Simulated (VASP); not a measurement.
# NaLi3 (I4/mmm) in VASP: single point with PBEsol

Aim: the single point of NaLi3 with PBEsol.

Everything below comes from runs of VASP 6.6.1. Logs are shortened: lines on timing, memory, paths and dates and some standing lists are left out, and cuts for length are marked.

**1. The cell of the first run**

The structure is tetragonal, space group I4/mmm (No. 139). Conventional cell: a = 4.632 Å, b = 4.632 Å, c = 9.296 Å, α = 90.00°, β = 90.00°, γ = 90.00°. Within 4.3 Å of Na (site symmetry 4/mmm) lie 12 Li at 3.28 Å. Within 4.3 Å of Li (site symmetry -4m2) lie 8 Li at 3.28 Å and 4 Na at 3.28 Å. Li (site symmetry 4/mmm) has 4 Na at 3.28 Å and 8 Li at 3.28 Å within 4.3 Å.

**2. Single point, PBEsol**

Contents of INCAR:

```
ALGO     = Normal         # electronic algorithm
EDIFF    = 1E-6           # SCF threshold, eV
ENCUT    = 750            # plane-wave cutoff, eV
GGA      = PS             # functional
GGA_COMPAT= False        
ISIF     = 2              # what is computed and relaxed
ISMEAR   = -1             # smearing method
LASPH    = True           # aspherical terms in the spheres
LCHARG   = True           # write CHGCAR
LELF     = True           # ELF
LREAL    = False          # projectors in reciprocal space
LVHAR    = True         
LWAVE    = False          # write WAVECAR
NBANDS   = 16             # bands
NELM     = 120            # most SCF steps
PREC     = Accurate       # precision mode
SIGMA    = 0.1            # smearing width, eV
```

Contents of KPOINTS:

```
k-points
0
Gamma
  7 7 7
```

Contents of POSCAR:

```
NaLi3
1.0
   -2.3158330000      2.3158330000      4.6481580000
    2.3158330000     -2.3158330000      4.6481580000
    2.3158330000      2.3158330000     -4.6481580000
Na Li
1 3
Direct
    0.0000000000      0.0000000000      0.0000000000
    0.7500000000      0.2500000000      0.5000000000
    0.2500000000      0.7500000000      0.5000000000
    0.5000000000      0.5000000000      0.0000000000
```

Potentials or basis: VASP PAW PBE potentials, release 64 (Na_pv, Li_sv).

Command:

```sh
$ cat potpaw_PBE.64/Na_pv/POTCAR potpaw_PBE.64/Li_sv/POTCAR > POTCAR
$ mpirun -np 1 vasp_std > vasp.out
```

OUTCAR:

```text
EDIFF = 1E-6
   ENCUT = 750
   GGA = PS
   ISIF = 2
   ISMEAR = -1
   LASPH = True
   LREAL = False
   NELM = 120
   PREC = Accurate

 ion  position               nearest neighbor table
   1  0.000  0.000  0.000-
   2  0.750  0.250  0.500-
   3  0.250  0.750  0.500-
   4  0.500  0.500  0.000-

  LATTYP: Found a body centered tetragonal cell.
 ALAT       =     4.6316660000
 C/A-ratio  =     2.0071214116

  Lattice vectors:

 A1 = (  -2.3158330000,   2.3158330000,   4.6481580000)
 A2 = (   2.3158330000,  -2.3158330000,   4.6481580000)
 A3 = (   2.3158330000,   2.3158330000,  -4.6481580000)

Analysis of symmetry for initial positions (statically):
=====================================================================
 Subroutine PRICEL returns:
 Original cell was already a primitive cell.

 Routine SETGRP: Setting up the symmetry group for a
 body centered tetragonal supercell.

 Subroutine GETGRP returns: Found 16 space group operations
 (whereof 16 operations were pure point group operations)
 out of a pool of 16 trial point group operations.

The static configuration has the point symmetry D_4h.

Analysis of symmetry for dynamics (positions and initial velocities):
=====================================================================
 Subroutine PRICEL returns:
 Original cell was already a primitive cell.

 Routine SETGRP: Setting up the symmetry group for a
 body centered tetragonal supercell.

 Subroutine GETGRP returns: Found 16 space group operations
 (whereof 16 operations were pure point group operations)
 out of a pool of 16 trial point group operations.

The dynamic configuration has the point symmetry D_4h.

 Subroutine INISYM returns: Found 16 space group operations
 (whereof 16 operations are pure point group operations),
 and found     1 'primitive' translations

----------------------------------------------------------------------------------------

                                     Primitive cell

  volume of cell :      99.7138

  direct lattice vectors                    reciprocal lattice vectors
    -2.315833000  2.315833000  4.648158000     0.000000000  0.215905033  0.107569493
     2.315833000 -2.315833000  4.648158000     0.215905033  0.000000000  0.107569493
     2.315833000  2.315833000 -4.648158000     0.215905033  0.215905033  0.000000000

  length of vectors
     5.686082813  5.686082813  5.686082813     0.241218115  0.241218115  0.305335826

  position of ions in fractional coordinates (direct lattice)
     0.000000000  0.000000000  0.000000000
     0.750000000  0.250000000  0.500000000
     0.250000000  0.750000000  0.500000000
     0.500000000  0.500000000  0.000000000

  ion indices of the primitive-cell ions
   primitive index   ion index
                 1           1
                 2           2
                 3           3
                 4           4

----------------------------------------------------------------------------------------

 KPOINTS: k-points

Automatic generation of k-mesh.
 Grid dimensions read from file:
 generate k-points for:    7    7    7

 Generating k-lattice:

  Cartesian coordinates                     Fractional coordinates (reciprocal lattice)
     0.000000000  0.030843576  0.015367070     0.142857143 -0.000000000  0.000000000
     0.030843576  0.000000000  0.015367070    -0.000000000  0.142857143  0.000000000
     0.030843576  0.030843576  0.000000000     0.000000000  0.000000000  0.142857143

  Length of vectors
     0.034459731  0.034459731  0.043619404

  Shift w.r.t. Gamma in fractional coordinates (k-lattice)
     0.000000000  0.000000000  0.000000000

 Subroutine IBZKPT returns following result:
 ===========================================

 Found     40 irreducible k-points:

 Following reciprocal coordinates:
            Coordinates               Weight
  0.000000  0.000000  0.000000      1.000000
  0.142857  0.000000  0.000000      8.000000
  0.285714  0.000000  0.000000      8.000000
  0.428571  0.000000  0.000000      8.000000
  0.142857  0.142857 -0.000000      8.000000
  0.285714  0.142857  0.000000     16.000000
[... 16 lines left out ...]
 -0.142857  0.285714  0.142857      8.000000
 -0.428571  0.428571  0.142857      8.000000
 [... further k-points ...]
   k-points           NKPTS =     40   k-points in BZ     NKDIM =     40   number of bands    NBANDS=     16
   number of dos      NEDOS =    301   number of ions     NIONS =      4
   total plane-waves  NPLWV = 157464
   dimension x,y,z NGX =    54 NGY =   54 NGZ =   54
   dimension x,y,z NGXF=   108 NGYF=  108 NGZF=  108
   ions per type =               1   3
   NGX,Y,Z   is equivalent  to a cutoff of  15.79, 15.79, 15.79 a.u.
   NGXF,Y,Z  is equivalent  to a cutoff of  31.58, 31.58, 31.58 a.u.
 SYSTEM =  unknown system
   PREC   = accura    normal or accurate (medium, high low for compatibility)
   ISTART =      0    job   : 0-new  1-cont  2-samecut
   ICHARG =      2    charge: 1-file 2-atom 10-const
   ISPIN  =      1    spin polarized calculation?
   LNONCOLLINEAR =      F non collinear calculations
   LSORBIT =      F    spin-orbit coupling
   LASPH  =      T    aspherical Exc in radial PAW
   ENCUT  =  750.0 eV  55.12 Ry    7.42 a.u.  12.70 12.70 12.70*2*pi/ulx,y,z
   NELM   =    120;   NELMIN=  2; NELMDL= -5     # of ELM steps
   EDIFF  = 0.1E-05   stopping-criterion for ELM
   LREAL  =      F    real-space projection
   EDIFFG = 0.1E-04   stopping-criterion for IOM
   NSW    =      0    number of steps for IOM
   IBRION =     -1    ionic relax: 0-MD 1-quasi-New 2-CG
   NFREE  =      0    steps in history (QN), initial steepest desc. (CG)
   ISIF   =      2    stress and relaxation
   ISYM   =      2    0-nonsym 1-usesym 2-fastsym
   POTIM  = 0.5000    time-step for ionic-motion
   TEBEG  =    0.0;   TEEND  =   0.0 temperature during run
   PSTRESS=    0.0 pullay stress
   NELECT =      16.0000    total number of electrons
   NUPDOWN=      -1.0000    fix difference up-down
   EMIN   =  10.00;   EMAX   =-10.00  energy-range for DOS
   EFERMI =   0.00;   METHOD = LEGACY
   ISMEAR =    -1;   SIGMA  =   0.10  broadening in eV -4-tet -1-fermi 0-gaus
   EFERMI_NEDOS =   21; number of points for ismear=-14 and -15
   IALGO  =     38    algorithm
   IMIX   =      4    mixing-type and parameters
     AMIX     =   0.40;   BMIX     =  1.00
     AMIX_MAG =   1.60;   BMIX_MAG =  1.00
  volume/ion in A,a.u.               =      24.93       168.23
  Fermi-wavevector in a.u.,A,eV,Ry     =   0.889603  1.681106 10.767569  0.791394
  Thomas-Fermi vector in A             =   2.011185
   LORBIT       =      0    0 simple, 1 ext, 2 COOP (PROOUT), +10 PAW based schemes
   GGA     = PS    functional components
   LHFCALC =     F    Hartree Fock is set to
   AEXX    =    0.0000 exact exchange contribution
   IVDW    =     0    specifies the selected vdW correction
   LEPSILON=     F    determine dielectric tensor
   LRPA    =     F    only Hartree local field effects (RPA)
 non-spin polarized calculation
  energy-cutoff  :      750.00
  volume of cell :       99.71
 maximum number of plane-waves:      4693
 NGX is ok and might be reduce to    54
   NGX = 25   NGY = 25   NGZ = 25

 number of electron      16.0000004 magnetization

 Free energy of the ion-electron system (eV)
  ---------------------------------------------------
  ext. energy  EPLUGINS =         0.00000000
  ---------------------------------------------------
  free energy    TOTEN  =        -7.16233084 eV

  energy without entropy =       -7.10019972  energy(sigma->0) =       -7.13126528

 E-fermi :   0.4652     XC(G=0):  -6.8155

 val. band max:        0.4484369225   @ k =  -0.2857   0.2857   0.1429
 cond. band min:       0.5399623529   @ k =   0.2857   0.1429   0.0000
 fundamental gap:      0.0915254304
 Fermi energy:         0.4652467023

 k-point     1 :       0.0000    0.0000    0.0000
  band No.  band energies     occupation
      1     -45.8607      2.00000
      2     -45.8536      2.00000
      3     -45.8498      2.00000
      4     -23.7596      2.00000
      5     -23.7596      2.00000
      6     -23.7548      2.00000
[... 8 lines left out ...]
     15       4.8285      0.00000
     16       7.3501      0.00000

 k-point     2 :       0.1429    0.0000    0.0000
  band No.  band energies     occupation
      1     -45.8602      2.00000
      2     -45.8538      2.00000
      3     -45.8499      2.00000
      4     -23.7599      2.00000
      5     -23.7595      2.00000
      6     -23.7548      2.00000
[... 8 lines left out ...]
     15       5.6080      0.00000
     16       7.1193      0.00000

 k-point     3 :       0.2857    0.0000    0.0000
  band No.  band energies     occupation
      1     -45.8591      2.00000
      2     -45.8546      2.00000
      3     -45.8503      2.00000
      4     -23.7608      2.00000
      5     -23.7595      2.00000
      6     -23.7548      2.00000
[... 8 lines left out ...]
     15       6.0382      0.00000
     16       6.7717      0.00000

 k-point     4 :       0.4286    0.0000    0.0000
  band No.  band energies     occupation
      1     -45.8575      2.00000
      2     -45.8558      2.00000
      3     -45.8506      2.00000
      4     -23.7615      2.00000
      5     -23.7594      2.00000
      6     -23.7548      2.00000
[... 8 lines left out ...]
     15       6.6582      0.00000
     16       7.8709      0.00000
[... 324 lines left out ...]
 k-point    22 :      -0.2857    0.2857    0.1429
  band No.  band energies     occupation
      1     -45.8576      2.00000
      2     -45.8557      2.00000
      3     -45.8506      2.00000
      4     -23.7614      2.00000
      5     -23.7598      2.00000
      6     -23.7547      2.00000
[... 8 lines left out ...]
     15       7.8346      0.00000
     16       7.8900      0.00000

 k-point    23 :      -0.1429    0.2857    0.1429
  band No.  band energies     occupation
      1     -45.8577      2.00000
      2     -45.8557      2.00000
      3     -45.8505      2.00000
      4     -23.7614      2.00000
      5     -23.7594      2.00000
      6     -23.7548      2.00000
[... 8 lines left out ...]
     15       6.7165      0.00000
     16       7.3021      0.00000

 k-point    24 :      -0.4286    0.4286    0.1429
  band No.  band energies     occupation
      1     -45.8567      2.00000
      2     -45.8560      2.00000
      3     -45.8512      2.00000
      4     -23.7614      2.00000
      5     -23.7607      2.00000
      6     -23.7547      2.00000
[... 8 lines left out ...]
     15       6.7421      0.00000
     16       8.0509      0.00000

 [... further k-points ...]
[... 5 lines left out ...]
  --------------------------------------------------------------------------------------
  -------------------------------------------------------------------------------------
  Total       -0.1958896     -0.1958896     -0.2579145      0.0000000     -0.0000000      0.0000000
  in kB       -3.1475070     -3.1475070     -4.1441068      0.0000000     -0.0000000      0.0000000
  external PRESSURE =      -3.4797069 kB  Pullay stress =       0.0000000 kB

 VOLUME and BASIS-vectors are now :
 -----------------------------------------------------------------------------
  energy-cutoff  :      750.00
  volume of cell :       99.71
      direct lattice vectors                 reciprocal lattice vectors
    -2.315833000  2.315833000  4.648158000     0.000000000  0.215905033  0.107569493
     2.315833000 -2.315833000  4.648158000     0.215905033  0.000000000  0.107569493
     2.315833000  2.315833000 -4.648158000     0.215905033  0.215905033  0.000000000

 POSITION                                       TOTAL-FORCE (eV/Angst)
 -----------------------------------------------------------------------------------
      0.00000      0.00000      0.00000        -0.000000      0.000000      0.000000
     -0.00000      2.31583      2.32408         0.000000     -0.000000     -0.000000
      2.31583     -0.00000      2.32408        -0.000000     -0.000000     -0.000000
      0.00000      0.00000      4.64816        -0.000000      0.000000      0.000000
 -----------------------------------------------------------------------------------
    total drift:                                0.000000      0.000000      0.000000

  FREE ENERGIE OF THE ION-ELECTRON SYSTEM (eV)
  ---------------------------------------------------
  free  energy   TOTEN  =        -7.1623308411 eV

  energy  without entropy=       -7.1001997217  energy(sigma->0) =       -7.13126528
```

It took 3.7 min on 1 thread of Intel Xeon 8259CL, shared host; peak memory 0.42 GiB.

What came out:

```yaml
Free_energy: -7.1623 eV
Pressure: -0.3 GPa
Band_gap_on_the_k_mesh: zero (bands 8 and 9 overlap by 2.44 eV)
```

Caveat: the PAW data sets were made with another functional, which shifts forces and pressure a little.

The gap in the log of VASP goes by the Fermi energy; the results here count the filled bands.